# Raman bands of a layered sulfide: choosing the level

The frequency of a zone-centre vibration is fixed by the masses that move and by the curvature of the energy along the motion. In 2H MoS₂ the optical modes draw nearly all of that curvature from the covalent Mo–S bonds within a layer. The weak attraction between layers adds a little, and adds it unequally: most where sulfur atoms facing each other across the gap move against one another. A level of theory therefore has two jobs, the bond stiffness and the gap, and the usual Raman lines test mainly the first.

The measured lines come from "The MoS2 Nanotubes with Defect-Controlled Electric Properties" (2010, doi:10.1007/s11671-010-9765-0). They were recorded at 532 nm, with a resolution of 1.5 cm⁻¹, on multiwall nanotubes whose walls are typically under 10 nm thick and rich in stacking faults. The lines are broader than in single crystals, which the authors put down to smaller crystallites and more defects. The $E_{1g}$ line is only a small peak, forbidden in backscattering from a flat basal plane; the authors attribute its appearance to the cylindrical shape of the tubes. No separate error is given for the peak positions. The defects seem hardly to have moved the lines: bulk crystals, recalled from memory, show $E_{2g}$, $A_{1g}$ and $E_{1g}$ near 383, 408 and 286 cm⁻¹. An ideal flat crystal is thus a fair model.

Two levels were run with VASP 6.6.1, each at its own relaxed cell. PBE+D3(BJ) is the routine choice: a gradient functional that tends to make bonds somewhat soft, with a dispersion term to hold the layers together. r2SCAN, a meta-GGA, is expected to describe the covalent bonds better at a higher cost per step, but here it carries no dispersion term and must find the gap almost unaided. Phonon runs with LDA, PBE and rev-vdW-DF2 were planned but did not finish in time. Linear response was not available for r2SCAN, so it has no $\varepsilon_\infty$, Born charges or LO modes; the Raman modes here carry no dipole and need none of them.

The three lines compare as follows.

```
quantity                                unit  measured  PBE+D3(BJ): value, miss  r2SCAN: value, miss
A1g Raman mode                          cm⁻¹  409       410.3, +1.3 (+0.3 %)     410.6, +1.6 (+0.4 %)
E2g Raman mode, in-plane                cm⁻¹  384       380.0, −4.0 (−1.0 %)     381.8, −2.2 (−0.6 %)
E1g Raman mode                          cm⁻¹  287       284.4, −2.6 (−0.9 %)     284.0, −3.0 (−1.1 %)
CPU time of the runs behind the values  min             84 (Xeon 8259CL)         180 (Xeon 6975P)
```

Both levels place $A_{1g}$ within about the resolution of the spectrometer, and both put the two in-plane modes too low, by at most 1.1 %. The calculations are harmonic, with static nuclei and no spin-orbit coupling. The last should matter little for these force constants. Anharmonicity matters more. The paper states no temperature for the Raman spectra, though it excludes laser heating; if they were taken near room temperature, anharmonicity should lower such stiff modes by very roughly 1 %, a recalled size, so a correct harmonic value should lie a few cm⁻¹ above the measured line. The shortfalls in $E_{2g}$ and $E_{1g}$ are then probably larger than tabulated, and even $A_{1g}$ may be a little soft. The allowance is common to both levels and leaves r2SCAN nearer on $E_{2g}$, by just under 2 cm⁻¹, only slightly more than the resolution; on the other two lines the levels lie within about 0.5 cm⁻¹ of each other, so the table does not rank them overall. Nor does it show which is dearer, since the processors differ.

The PBE+D3(BJ) run shows how such numbers are obtained.

Input file:

```
=== INCAR.step1 ===
SYSTEM = MoS2
  PREC = Accurate
  ENCUT = 600
  EDIFF = 1E-8
  ISMEAR = 0
  SIGMA = 0.03
  LREAL = .False.
  LASPH = .True.
  NELM = 80
  ALGO = Fast
  ISIF = 3
  LWAVE = .False.
  LCHARG = .False.
  GGA = PE
  IVDW = 12
  KPAR = 2
  IBRION = 2
  NSW = 40
  EDIFFG = -0.002
=== INCAR.step2 ===
SYSTEM = MoS2
  PREC = Accurate
  ENCUT = 600
  EDIFF = 1E-8
  ISMEAR = 0
  SIGMA = 0.03
  LREAL = .False.
  LASPH = .True.
  NELM = 80
  ALGO = Fast
  ISIF = 2
  LWAVE = .False.
  LCHARG = .False.
  GGA = PE
  IVDW = 12
  KPAR = 2
  IBRION = 6
  NFREE = 2
  POTIM = 0.015
  NSW = 1
=== KPOINTS ===
regular mesh
0
Gamma
  12 12 3
  0 0 0
=== POSCAR at the start ===
MoS2
1.0
    3.1487811847      0.0000000000      0.0000000000
   -1.5743905923      2.7269244969      0.0000000000
    0.0000000000      0.0000000000     12.0885171618
  Mo              S
     2     4
Direct
     0.3333333332999970    0.6666666667000030    0.2500000000000000
     0.6666666667000030    0.3333333332999970    0.7500000000000000
     0.3333333332999970    0.6666666667000030    0.6205253139512692
     0.6666666667000030    0.3333333332999970    0.1205253139512692
     0.3333333332999970    0.6666666667000030    0.8794746860487308
     0.6666666667000030    0.3333333332999970    0.3794746860487308
=== PAW datasets ===
Mo_sv S (PBE set)
[the cell comes from an earlier relaxation]
```

Command:

```
cp INCAR.step1 INCAR
mpirun -np 2 vasp_std > vasp.out
cp CONTCAR POSCAR
cp INCAR.step2 INCAR
mpirun -np 2 vasp_std > vasp.out
```

What it prints ([...] marks what is left out):

```
--- OSZICAR ---
[last line of the first step]
   8 F= -.46171816E+02 E0= -.46171816E+02  d E =-.966001E-06
--- OUTCAR ---
 The point group associated with its full space group is D_6h.
 Subroutine INISYM returns: Found 24 space group operations
 Found     38 irreducible k-points:
[...]
   1 f  =   14.065987 THz    88.379203 2PiTHz  469.190826 cm-1    58.172222 meV
   2 f  =   13.900302 THz    87.338172 2PiTHz  463.664157 cm-1    57.487003 meV
   3 f  =   12.301138 THz    77.290330 2PiTHz  410.321797 cm-1    50.873396 meV
   4 f  =   12.032476 THz    75.602275 2PiTHz  401.360188 cm-1    49.762299 meV
   5 f  =   11.401913 THz    71.640333 2PiTHz  380.326885 cm-1    47.154503 meV
   6 f  =   11.401913 THz    71.640333 2PiTHz  380.326885 cm-1    47.154503 meV
   7 f  =   11.393495 THz    71.587440 2PiTHz  380.046082 cm-1    47.119688 meV
   8 f  =   11.393495 THz    71.587440 2PiTHz  380.046082 cm-1    47.119688 meV
   9 f  =    8.527550 THz    53.580176 2PiTHz  284.448444 cm-1    35.267096 meV
  10 f  =    8.527550 THz    53.580176 2PiTHz  284.448444 cm-1    35.267096 meV
  11 f  =    8.432405 THz    52.982360 2PiTHz  281.274739 cm-1    34.873607 meV
  12 f  =    8.432405 THz    52.982360 2PiTHz  281.274739 cm-1    34.873607 meV
  13 f  =    1.877929 THz    11.799377 2PiTHz   62.640975 cm-1     7.766488 meV
  14 f  =    1.076704 THz     6.765131 2PiTHz   35.914979 cm-1     4.452888 meV
  15 f  =    1.076704 THz     6.765131 2PiTHz   35.914979 cm-1     4.452888 meV
  16 f/i=    0.000375 THz     0.002354 2PiTHz    0.012500 cm-1     0.001550 meV
  17 f/i=    0.000375 THz     0.002354 2PiTHz    0.012500 cm-1     0.001550 meV
  18 f/i=    0.000494 THz     0.003107 2PiTHz    0.016495 cm-1     0.002045 meV
```

The run used 46 min of wall time (84 min of CPU time) on 2 MPI ranks of Intel Xeon Platinum 8259CL at 2.50GHz (Skylake/Cascade Lake), shared host; peak memory 1.2 GiB.

`IVDW = 12` switches on the dispersion term. The first step relaxes cell and atoms (`ISIF = 3`), because forces left over would contaminate the frequencies. The second displaces atoms by 0.015 Å in both directions (`IBRION = 6`, `NFREE = 2`, `POTIM`) and builds the force constants. The primitive cell is enough for zone-centre modes. In the output, $A_{1g}$ is mode 3, $E_{2g}$ is the pair 7 and 8, and $E_{1g}$ the pair 9 and 10. The infrared pair 5 and 6 lies only 0.3 cm⁻¹ above $E_{2g}$, so the labels have to come from the eigenvectors. The three acoustic modes at the end lie within 0.02 cm⁻¹ of zero, as they should.

The relaxed cells deserve a look before the agreement is trusted. Against a deposited crystal structure with $a = 3.169$ and $c = 12.32$ Å, good to some tenths of a per cent, PBE+D3(BJ) gives 3.149 and 12.09 Å, r2SCAN 3.185 and 12.96 Å. One level squeezes the layers together; the other lets them drift apart.

For $E_{2g}$ the in-plane axis counts. With a Grüneisen parameter recalled as lying between about 0.6 and 1, half a per cent in $a$ is worth roughly 2 to 4 cm⁻¹. The reference axis is itself uncertain by some tenths of a per cent, so this is a better guide to the sign of the strain shift than to its size. PBE+D3(BJ) falls short although its layer is compressed, which ought to stiffen the mode; at the deposited cell it would probably fall further. That points to bonds that are too soft, the known leaning of PBE. The r2SCAN layer is stretched, and correcting it would raise the mode, perhaps past the measured line and towards where a harmonic value belongs.

For $E_{1g}$ the gap has a small part. Its silent partner $E_{2u}$, the same motion with the layers in the other relative phase, lies 3.2 cm⁻¹ lower in PBE+D3(BJ) and 1.1 cm⁻¹ lower in r2SCAN. A tighter gap would therefore bring r2SCAN only about 2 cm⁻¹, less than its miss. How much of the rest is strain and how much bond stiffness remains open. A misassignment is no way out: if defects made $E_{2u}$ visible instead, the fit would be worse at both levels.

In practice, either level will identify these three lines. For anything that depends on the gap, r2SCAN without dispersion is the wrong tool. The rigid-layer shear mode, which I recall near 32 cm⁻¹ in experiment, comes out at 35.9 with PBE+D3(BJ) and 21.5 with r2SCAN. The most useful further calculation would be r2SCAN with a dispersion correction, relaxed afresh; phonons from both functionals at the measured cell would then separate geometry from bond stiffness.

The near-perfect $A_{1g}$ needs the most careful reading, because the two levels reach it by different routes. In this mode the sulfur atoms facing each other across the gap move in opposition; in its silent partner $B_{2u}$ they move together and leave the gap almost unchanged. The partner lies at 401.4 cm⁻¹ in PBE+D3(BJ) and at 408.5 cm⁻¹ in r2SCAN. The first calculation thus has a softer layer, stiffened by about 9 cm⁻¹ through neighbours that sit too close; the second has a stiffer layer that gains only about 2 cm⁻¹ from neighbours too far away. Both sums land within 2 cm⁻¹ of the single measured line at 409 cm⁻¹, which cannot tell them apart.
